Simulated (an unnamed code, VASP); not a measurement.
**AlAs: VASP beside the unnamed code**

One calculation is typed for both programs; each brings its own data sets. How far apart do they land? Of the first pair: The structure shown is the end of the unnamed-code relaxation below.

Calculated with the unnamed code; plane waves, with VASP 6.6.1 beside it; LDA.

### Step 1. Set-up

It takes space group R3m (No. 160, trigonal). Conventional cell: a = 4.100 Å, b = 4.100 Å, c = 9.600 Å, α = 90.00°, β = 90.00°, γ = 120.00°. Nearest to Al lie 4 As at 2.44 to 2.49 Å. As has 4 Al at 2.44 to 2.49 Å nearest. Farther neighbours are not listed.

### Step 2. The unnamed code: relaxation, LDA

The unnamed code runs on its PAW soft_1 files.

This run makes the geometry at which the two programs are then compared.

The input, input.yaml:

```yaml
crystal:
  lattice:
    - [-0.0757427329, 2.823127082, 2.823127082]
    - [2.823127082, -0.0757427329, 2.823127082]
    - [2.823127082, 2.823127082, -0.0757427329]
  atoms:
    - { symbol: Al, position: [0.0014893962, 0.0014893962, 0.0014893962] }
    - { symbol: As, position: [0.7485106038, 0.7485106038, 0.7485106038] }
  conventional_axes: [[-1, 1, 0], [0, -1, 1], [1, 1, 1]]
kpoints:
  mp_grid: { grid: [12, 12, 12] }
hamiltonian:
  xc: lda
  pseudopotentials: { kind: paw, paw: { folder: soft_1 }, xc_functional: pbe }
scf:
  occupations: { method: gaussian, width: 0.02 }
output:
  forces: true
  stress: true
  eigenvalues: true
relax:
  adjacent_minimum: "off"
  f_tol: 0.001
  max_steps: 60
  cell: { stress_tol: 0.01, fix: [a, b, gamma] }
```

Command:

```console
dft run input.yaml --threads 4 --pin off --max-ram 10240MiB --backend cpu --events-out ev --progress --plain --runs-dir out
```

Numbers of over 12 decimals in the logs are rounded to 6 here.

The program printed:

```text
Engine: dft, x86_64-unknown-linux-gnu
Pseudopotentials: kind: paw
Pseudopotential: Al, paw, valence charge 3, recommended cutoff 420 eV (normal), soft_1/Al.paw
Pseudopotential: As, paw, valence charge 15, recommended cutoff 420 eV (normal), soft_1/As.paw
Functional definition: SPW92
  exchange = slater_x
  correlation = pw_c
Crystal: 2 atoms, lattice volume = 46.811 Å³
Basis set: ecut = 420 eV, 911 PW (Γ)
Bands: 13, of which v1, the nominal top of the filled ones, is band 9 counted from 1 (8 counted from 0)
Symmetry: 6 space group operations
Space group: R3m (ITA 160), of the structure as read, at distance tolerance 3.6e-5 Å
k-points: 189 of 1728 (time reversal used)
Non-local potential: Al, projectors of the file, l = 0: 2, l = 1: 2, l = 2: 1
Non-local potential: As, projectors of the file, l = 0: 2, l = 1: 2, l = 2: 3, l = 3: 1
PAW form: soft (Blöchl's): semilocal exchange-correlation on the pseudo side does not see the compensation charge
PAW frozen core: Al, regenerated for the run's functional, and the local potential with it (the file was generated under x = pbe(κ = 0.804, μ = 0.219515), c = pbe(β = 0.066725))
PAW frozen core: As, regenerated for the run's functional, and the local potential with it (the file was generated under x = pbe(κ = 0.804, μ = 0.219515), c = pbe(β = 0.066725))
PAW one-centre angular grid: Al, 110 points (default); XC on 64 Gauss nodes
PAW one-centre angular grid: As, 590 points (default); XC on 64 Gauss nodes
Initial density: superposition of atomic densities (chi_scale 0.1, normalization cell, long waves kept (reshape's long-wave potential 0.00 eV rms))
Initial wavefunctions: pseudopotential atomic-orbital guess
Functional: x = slater, c = lda
SCF iter   1: F=—  HF=-5287.701407 eV  |F-HF|=—  |Δ(HF+E_count)|=         —  Δρ=3.58e-2  dr2=7.39e-1  ethr=3.10e-3  ⟨swp⟩=6.0  Hψ=15418  notcnv=0
preconditioner: auto → none  [insulator: Δε(μ)=1.728 eV  Ē_g=9.946 eV  σ=0.020 eV  W_gap=1.00  n_scr=14 (ndim 8)  ℏωp=15.4 eV  f_vac=0.000  D(μ)=0.00/eV (n_scr^D=0)  ε∞_Penn≈3.4]
SCF iter   2: F=—  HF=-5287.482787 eV  |F-HF|=—  |Δ(HF+E_count)|=   2.19e-1  Δρ=1.52e-2  dr2=8.11e-2  ethr=3.10e-3  ⟨swp⟩=2.1  Hψ=4903  notcnv=0
SCF iter   3: F=—  HF=-5287.459568 eV  |F-HF|=—  |Δ(HF+E_count)|=   2.32e-2  Δρ=4.32e-3  dr2=9.18e-3  ethr=4.51e-4  ⟨swp⟩=2.9  Hψ=4899  notcnv=0
SCF iter   4: F=—  HF=-5287.456041 eV  |F-HF|=—  |Δ(HF+E_count)|=   3.53e-3  Δρ=8.63e-4  dr2=2.00e-4  ethr=5.10e-5  ⟨swp⟩=2.4  Hψ=4866  notcnv=0
SCF iter   5: F=—  HF=-5287.456001 eV  |F-HF|=—  |Δ(HF+E_count)|=   4.03e-5  Δρ=1.74e-4  dr2=5.54e-6  ethr=1.11e-6  ⟨swp⟩=2.0  Hψ=3438  notcnv=0
SCF iter   6: F=—  HF=-5287.456001 eV  |F-HF|=—  |Δ(HF+E_count)|=   1.82e-7  Δρ=2.02e-5  dr2=6.88e-8  ethr=5.56e-10  ⟨swp⟩=3.4  Hψ=9766  notcnv=0
SCF iter   7: F=-5287.456001 eV  HF=-5287.456001 eV  |F-HF|=8.56e-10  |Δ(HF+E_count)|=   2.23e-8  Δρ=1.27e-6  dr2=6.34e-10  ethr=3.82e-10  ⟨swp⟩=5.0  Hψ=11486  notcnv=0
SCF 1 converged in 7 iterations: F = -5287.456001 eV  dr2 = 6.34e-10
  greatest PAW one-centre occupation: 0.999 electrons in one spin orbital (limit 2), on the As atom at site 1 (counted from 0), in its partial waves of l = 2
relax step   1: F+E_penalty+E_count = -5287.45600078 eV  Δ(F+E_penalty+E_count) = +0.000e0 eV  max|allowed force component| = 3.976e-2 eV/Å  Δτ_max = 0.0000 Å  P = -3.273 GPa  Ω = 46.811 Å³  fix = [a, b, gamma]  reactions: a -4.717, b -4.717 GPa  (7 SCF iters, dr2 threshold 1.00e-7 eV, accepted)
[...]
relax step   2: F+E_penalty+E_count = -5287.45675661 eV  Δ(F+E_penalty+E_count) = -7.558e-4 eV  max|allowed force component| = 1.595e-3 eV/Å  Δτ_max = 0.0072 Å  P = -2.952 GPa  Ω = 46.546 Å³  energy of the carried Pulay correction = +3.228e-5 eV  fix = [a, b, gamma]  reactions: a -4.468, b -4.468 GPa  (4 SCF iters, dr2 threshold 2.00e-7 eV, accepted)
[...]
relax step   3: F+E_penalty+E_count = -5287.45676256 eV  Δ(F+E_penalty+E_count) = -5.942e-6 eV  max|allowed force component| = 7.598e-4 eV/Å  Δτ_max = 0.0006 Å  P = -2.990 GPa  Ω = 46.576 Å³  energy of the carried Pulay correction = +2.858e-5 eV  fix = [a, b, gamma]  reactions: a -4.491, b -4.491 GPa  (3 SCF iters, dr2 threshold 1.65e-8 eV, accepted)
[...]
relax step   4: F+E_penalty+E_count = -5287.45676241 eV  Δ(F+E_penalty+E_count) = +1.417e-7 eV  max|allowed force component| = 2.597e-5 eV/Å  Δτ_max = 0.0000 Å  P = -2.994 GPa  Ω = 46.579 Å³  energy of the carried Pulay correction = +2.828e-5 eV  fix = [a, b, gamma]  reactions: a -4.491, b -4.491 GPa  (4 SCF iters, dr2 threshold 3.77e-10 eV, accepted)
[...]
relax step   5: F+E_penalty+E_count = -5287.45673688 eV  Δ(F+E_penalty+E_count) = +2.554e-5 eV  max|allowed force component| = 2.953e-5 eV/Å  Δτ_max = 0.0000 Å  P = -2.995 GPa  Ω = 46.579 Å³  fix = [a, b, gamma]  reactions: a -4.492, b -4.492 GPa  stress off target by 1.41e-3 GPa on what of the cell is left free  SCF on the basis re-selected at this cell (its energy is not comparable with the rows above)  (5 SCF iters)
basis re-selected at this cell: Δ(F+E_penalty+E_count) = +2.554e-5 eV, ΔP = -0.001 GPa vs the last step (what re-selecting the basis moved, of the pressure what is left beyond the Pulay correction that the steps carried, after the strain that the cell walked since its last selection, with what the two solves' SCF thresholds leave and, on support functions, any second-order correction that the steps lacked; it is no m [...]
SCF converged after 5 iterations
Free energy (F): -5287.456737 eV
Harris-Foulkes:  -5287.456737 eV  (|F-HF|=1.82e-12)
Internal energy: -5287.456737 eV  (E = F + TS)
E sigma→0 (E₀):  -5287.456737 eV
Fermi energy:    6.361053 eV
--- Per-component energies (eV) ---
  E_band       = -281.712699
  E_kinetic    = 120.530172
  E_local      = -2407.997648  (includes V_loc(G=0)·N_el)
  E_nonlocal   = -379.066635
  E_hartree    = 1305.135406
  E_xc         = -107.357319
  E_vxc        = -103.181780  (∫ρ·V_xc dr)
  E_paw        = -2377.566902  (= ΣΔE_a)
  E_vpaw       = -122.267623  (= ΣTr[D̂ρ^β])
  E_aug_tail   = -0.000010  (compensation charges beyond the density's cutoff)
  E_ewald      = -1443.264746
  E_core_change = 2.130946  (= ΣΔE_core)
  E_smearing   = -0.000000  (= −TS)
  E_closure    = -0.000000  (closes the sum)
  Σ components = -5287.456737   (vs F -5287.456737, Δ=0.00e0)
--- Forces (eV/Å), atoms counted from 1 ---
  atom   1  Al     0.00002965     0.00002965     0.00002965
  atom   2  As    -0.00002941    -0.00002941    -0.00002941
  max |Σ_I F_I| component: 2.40e-7 eV/Å
--- Stress (GPa, compression-positive) ---
       -2.994973       1.496781       1.496781
        1.496781      -2.994973       1.496781
        1.496781       1.496781      -2.994973
  P = ⅓ Tr σ = -2.9950 GPa (-29.950 kbar)
--- Band table (eV; the first three rows and the last of 189) ---
  k-point 0: bands = [... 5 lower, -6.1782, 5.4796, 5.4796, 5.7979, 7.1624, 9.6474, 9.6474, 10.2148]
  k-point 1: bands = [... 5 lower, -6.1142, 4.6842, 5.4153, 5.6945, 7.7684, 9.7782, 9.7819, 10.2972]
  k-point 2: bands = [... 5 lower, -5.9283, 3.3933, 5.2575, 5.5039, 8.1633, 10.0780, 10.3187, 10.6762]
  k-point 188: bands = [... 5 lower, -4.7030, 0.2209, 4.5856, 4.5856, 7.1362, 9.9966, 9.9966, 12.8704]
--- Relaxed structure (4 steps of the walk, 4 accepted, 1 SCFs on fresh bases) ---
  F+E_penalty+E_count = -5287.45673688 eV   max|allowed force component| = 2.953e-5 eV/Å   (the final SCF, on the basis selected at the relaxed cell)
  cell:  # Å, volume = 46.5789 Å³
    - [-0.084970, 2.813900, 2.813900]
    - [2.813900, -0.084970, 2.813900]
    - [2.813900, 2.813900, -0.084970]
  atoms:
    - { symbol: Al, position: [0.0021785, 0.0021785, 0.0021785] }
    - { symbol: As, position: [0.747821, 0.747821, 0.747821] }
```

Elapsed: 26 s, on 4 threads of Intel Xeon at 2.50GHz (Skylake/Cascade Lake), shared host; peak memory 0.5 GiB.

Reading the cycles: dr2 is the Hartree energy of the density residual (eV), the measure of convergence; HF is the Harris–Foulkes estimate of the energy, which meets the free energy F at convergence.

### Step 3. VASP: single point, LDA

The same cell, functional (in two slightly different forms), mesh and smearing now go to VASP, with its own data sets.

Lines of VASP's logs that name or quote its potential files are left out.

The input, INCAR:

```
SYSTEM = AlAs
PREC = Accurate
ENCUT = 500
EDIFF = 1E-06
NELM = 120
ISMEAR = 0
SIGMA = 0.02
LREAL = .FALSE.
ALGO = Normal
GGA = CA
NBANDS = 10
LORBIT = 11
LWAVE = .FALSE.
LCHARG = .FALSE.
ISIF = 2
LASPH = .TRUE.
GGA_COMPAT = .FALSE.
EFERMI = MIDGAP
KPAR = 2
```

The input, POSCAR:

```
AlAs
1.0
   -0.0849698994      2.8138999155      2.8138999155
    2.8138999155     -0.0849698994      2.8138999155
    2.8138999155      2.8138999155     -0.0849698994
Al As
1 1
Direct
    0.0021785034      0.0021785034      0.0021785034
    0.7478214966      0.7478214966      0.7478214966
```

The input, KPOINTS:

```
Automatic mesh
0
Gamma
12 12 12
0 0 0
```

The projector-augmented-wave data sets are Al and As (LDA family, release 64).

Command:

```console
mpirun -np 2 vasp_std
```

The program printed:

```text
[banner, memory and clock lines left out]
running    2 mpi-ranks, on    1 nodes
 distrk:  each k-point on    1 cores,    2 groups
 distr:  one band on    1 cores,    1 groups

 POSCAR found type information on POSCAR AlAs
 POSCAR found :  2 types and       2 ions
 LDA part: xc-table for (Slater(with rela. corr.)+CA(PZ))
 , standard interpolation
 POSCAR, INCAR and KPOINTS ok, starting setup
 FFT: planning ... GRIDC
 FFT: planning ... GRID_SOFT
 FFT: planning ... GRID
 WAVECAR not read
 entering main loop
       N       E                     dE             d eps       ncg     rms          rms(c)
DAV:   1     0.129572030471E+02    0.12957E+02   -0.29586E+03  3788   0.582E+02
DAV:   2    -0.986349130844E+01   -0.22821E+02   -0.21992E+02  4936   0.890E+01
DAV:   3    -0.107847455628E+02   -0.92125E+00   -0.91977E+00  4600   0.189E+01
DAV:   4    -0.107913278877E+02   -0.65823E-02   -0.65819E-02  4540   0.189E+00
DAV:   5    -0.107914046013E+02   -0.76714E-04   -0.76713E-04  4488   0.197E-01    0.328E+00
DAV:   6    -0.105380711240E+02    0.25333E+00   -0.44370E-01  4086   0.253E+00    0.184E+00
DAV:   7    -0.104843939558E+02    0.53677E-01   -0.18519E-01  4560   0.174E+00    0.656E-01
DAV:   8    -0.104806662967E+02    0.37277E-02   -0.13929E-02  4088   0.570E-01    0.948E-02
DAV:   9    -0.104806130098E+02    0.53287E-04   -0.88742E-04  4224   0.157E-01    0.448E-02
DAV:  10    -0.104806260877E+02   -0.13078E-04   -0.42526E-05  4170   0.364E-02    0.104E-02
DAV:  11    -0.104806275252E+02   -0.14375E-05   -0.38882E-06  4524   0.115E-02    0.611E-03
DAV:  12    -0.104806271516E+02    0.37357E-06   -0.12383E-06  2144   0.483E-03
   1 F= -.10480627E+02 E0= -.10480627E+02  d E =0.000000E+00
```

From OUTCAR (step 3):

```text
ion  position               nearest neighbor table
   1  0.002  0.002  0.002-   2 2.44   2 2.49   2 2.49   2 2.49
   2  0.748  0.748  0.748-   1 2.44   1 2.49   1 2.49   1 2.49

  LATTYP: Found a trigonal (rhomboedric) cell.
 ALAT       =     3.9803624650
 COS(alpha) =     0.4695894181

 Subroutine GETGRP returns: Found  6 space group operations
 (whereof  6 operations were pure point group operations)

The static configuration has the point symmetry C_3v.

 Found    189 irreducible k-points:

   k-points           NKPTS =    189   k-points in BZ     NKDIM =    189   number of bands    NBANDS=     10

   dimension x,y,z NGX =    30 NGY =   30 NGZ =   30
   dimension x,y,z NGXF=    60 NGYF=   60 NGZF=   60

   ENCUT  =  500.0 eV  36.75 Ry    6.06 a.u.   7.26  7.26  7.26*2*pi/ulx,y,z

   NELECT =       8.0000    total number of electrons

 k-points in reciprocal lattice and weights: Automatic mesh
   0.00000000  0.00000000  0.00000000       0.001
   0.08333333  0.00000000 -0.00000000       0.003
   0.16666667  0.00000000 -0.00000000       0.003
   0.25000000  0.00000000  0.00000000       0.003
   0.33333333  0.00000000 -0.00000000       0.003
   0.41666667 -0.00000000 -0.00000000       0.003
   0.50000000  0.00000000  0.00000000       0.002
   0.08333333  0.08333333 -0.00000000       0.003
   0.16666667  0.08333333 -0.00000000       0.007
[...]
-0.41666667  0.50000000  0.41666667       0.003
   0.50000000  0.50000000  0.50000000       0.001

 average (electrostatic) potential at core
       1 -74.6492       2 -53.2401

 E-fermi :   4.3281

 k-point     1 :       0.0000    0.0000    0.0000
  band No.  band energies     occupation
      1      -8.1912      2.00000
      2       3.4513      2.00000
      3       3.4513      2.00000
      4       3.7715      2.00000
      5       5.1651      0.00000
      6       7.5999      0.00000
      7       7.5999      0.00000
      8       8.1681      0.00000
      9      12.0598      0.00000
    ...

 k-point     2 :       0.0833    0.0000   -0.0000
  band No.  band energies     occupation
      1      -8.1268      2.00000
      2       2.6592      2.00000
      3       3.3864      2.00000
      4       3.6672      2.00000
      5       5.7644      0.00000
      6       7.7313      0.00000
      7       7.7380      0.00000
      8       8.2511      0.00000
      9      12.1620      0.00000
    ...

 k-point     3 :       0.1667    0.0000   -0.0000
  band No.  band energies     occupation
      1      -7.9397      2.00000
      2       1.3663      2.00000
      3       3.2273      2.00000
      4       3.4750      2.00000
      5       6.1472      0.00000
      6       8.0325      0.00000
      7       8.2789      0.00000
      8       8.6402      0.00000
      9      11.6619      0.00000
    ...

  Total       -0.7860593     -0.7860593     -0.7860593      0.4392783      0.4392783      0.4392783
  in kB      -27.0381460    -27.0381460    -27.0381460     15.1098934     15.1098934     15.1098934
  external PRESSURE =     -27.0381460 kB  Pullay stress =       0.0000000 kB

  energy-cutoff  :      500.00
  volume of cell :       46.58
      direct lattice vectors                 reciprocal lattice vectors
    -0.084969899  2.813899915  2.813899915    -0.169836931  0.175125094  0.175125094
     2.813899915 -0.084969899  2.813899915     0.175125094 -0.169836931  0.175125094
     2.813899915  2.813899915 -0.084969899     0.175125094  0.175125094 -0.169836931

 POSITION                                       TOTAL-FORCE (eV/Angst)
 -----------------------------------------------------------------------------------
      0.01208      0.01208      0.01208         0.003963      0.003963      0.003963
      4.14505      4.14505      4.14505        -0.003963     -0.003963     -0.003963
 -----------------------------------------------------------------------------------
    total drift:                                0.000059      0.000059      0.000059

  FREE ENERGIE OF THE ION-ELECTRON SYSTEM (eV)
  ---------------------------------------------------
  free  energy   TOTEN  =       -10.4806271516 eV

  energy  without entropy=      -10.4806271516  energy(sigma->0) =      -10.48062715

 total charge
# of ion       s       p       d       tot
------------------------------------------
    1        0.411   0.363   0.000   0.774
    2        1.204   1.665   0.023   2.893
--------------------------------------------------
tot          1.616   2.028   0.023   3.667

[... 3 further parts left out ...]
```

The run ends at a pressure of -2.70 GPa, with forces up to 0.0069 eV/Å.

### Step 4. Comparison

Known differences besides the potentials themselves: the two LDA forms differ slightly; the data sets hold 18 valence electrons in the unnamed code (on its PAW soft_1 files) and 8 in VASP; the cutoff is 420 eV in the unnamed code and 500 eV in VASP; VASP's log shows a relativistic correction to its local exchange, the unnamed code's none; the unnamed code's pressure holds a Pulay correction, VASP's none. Total energies have different zeros and are not compared.

The two programs side by side:

| quantity | unnamed code | VASP | difference |
| --- | --- | --- | --- |
| pressure (GPa) | -2.99 | -2.70 | -0.29 |
| gap on the k mesh (eV) | 1.127 | 1.113 | +0.014 |

The largest component of a force difference here is 4 meV/Å. A gap on the mesh is an upper bound, since the band edges may lie between its points.

(Part 1 of 2 ends here.)

[Lines on the potential files, build, host, timing and source positions are cut from VASP's logs without a mark.]

[Logs are printed without paths, hosts, clocks, repeated set-up lines and the standing remarks that a program may print on its own settings, such as how far it seeks lower states.]

[Hosts, paths, dates, database ids (printed as entryN), source tags and the programs' standing remarks are cut or masked in the printed files.]

[VASP runs that did not converge can be left out without a line of their own.]
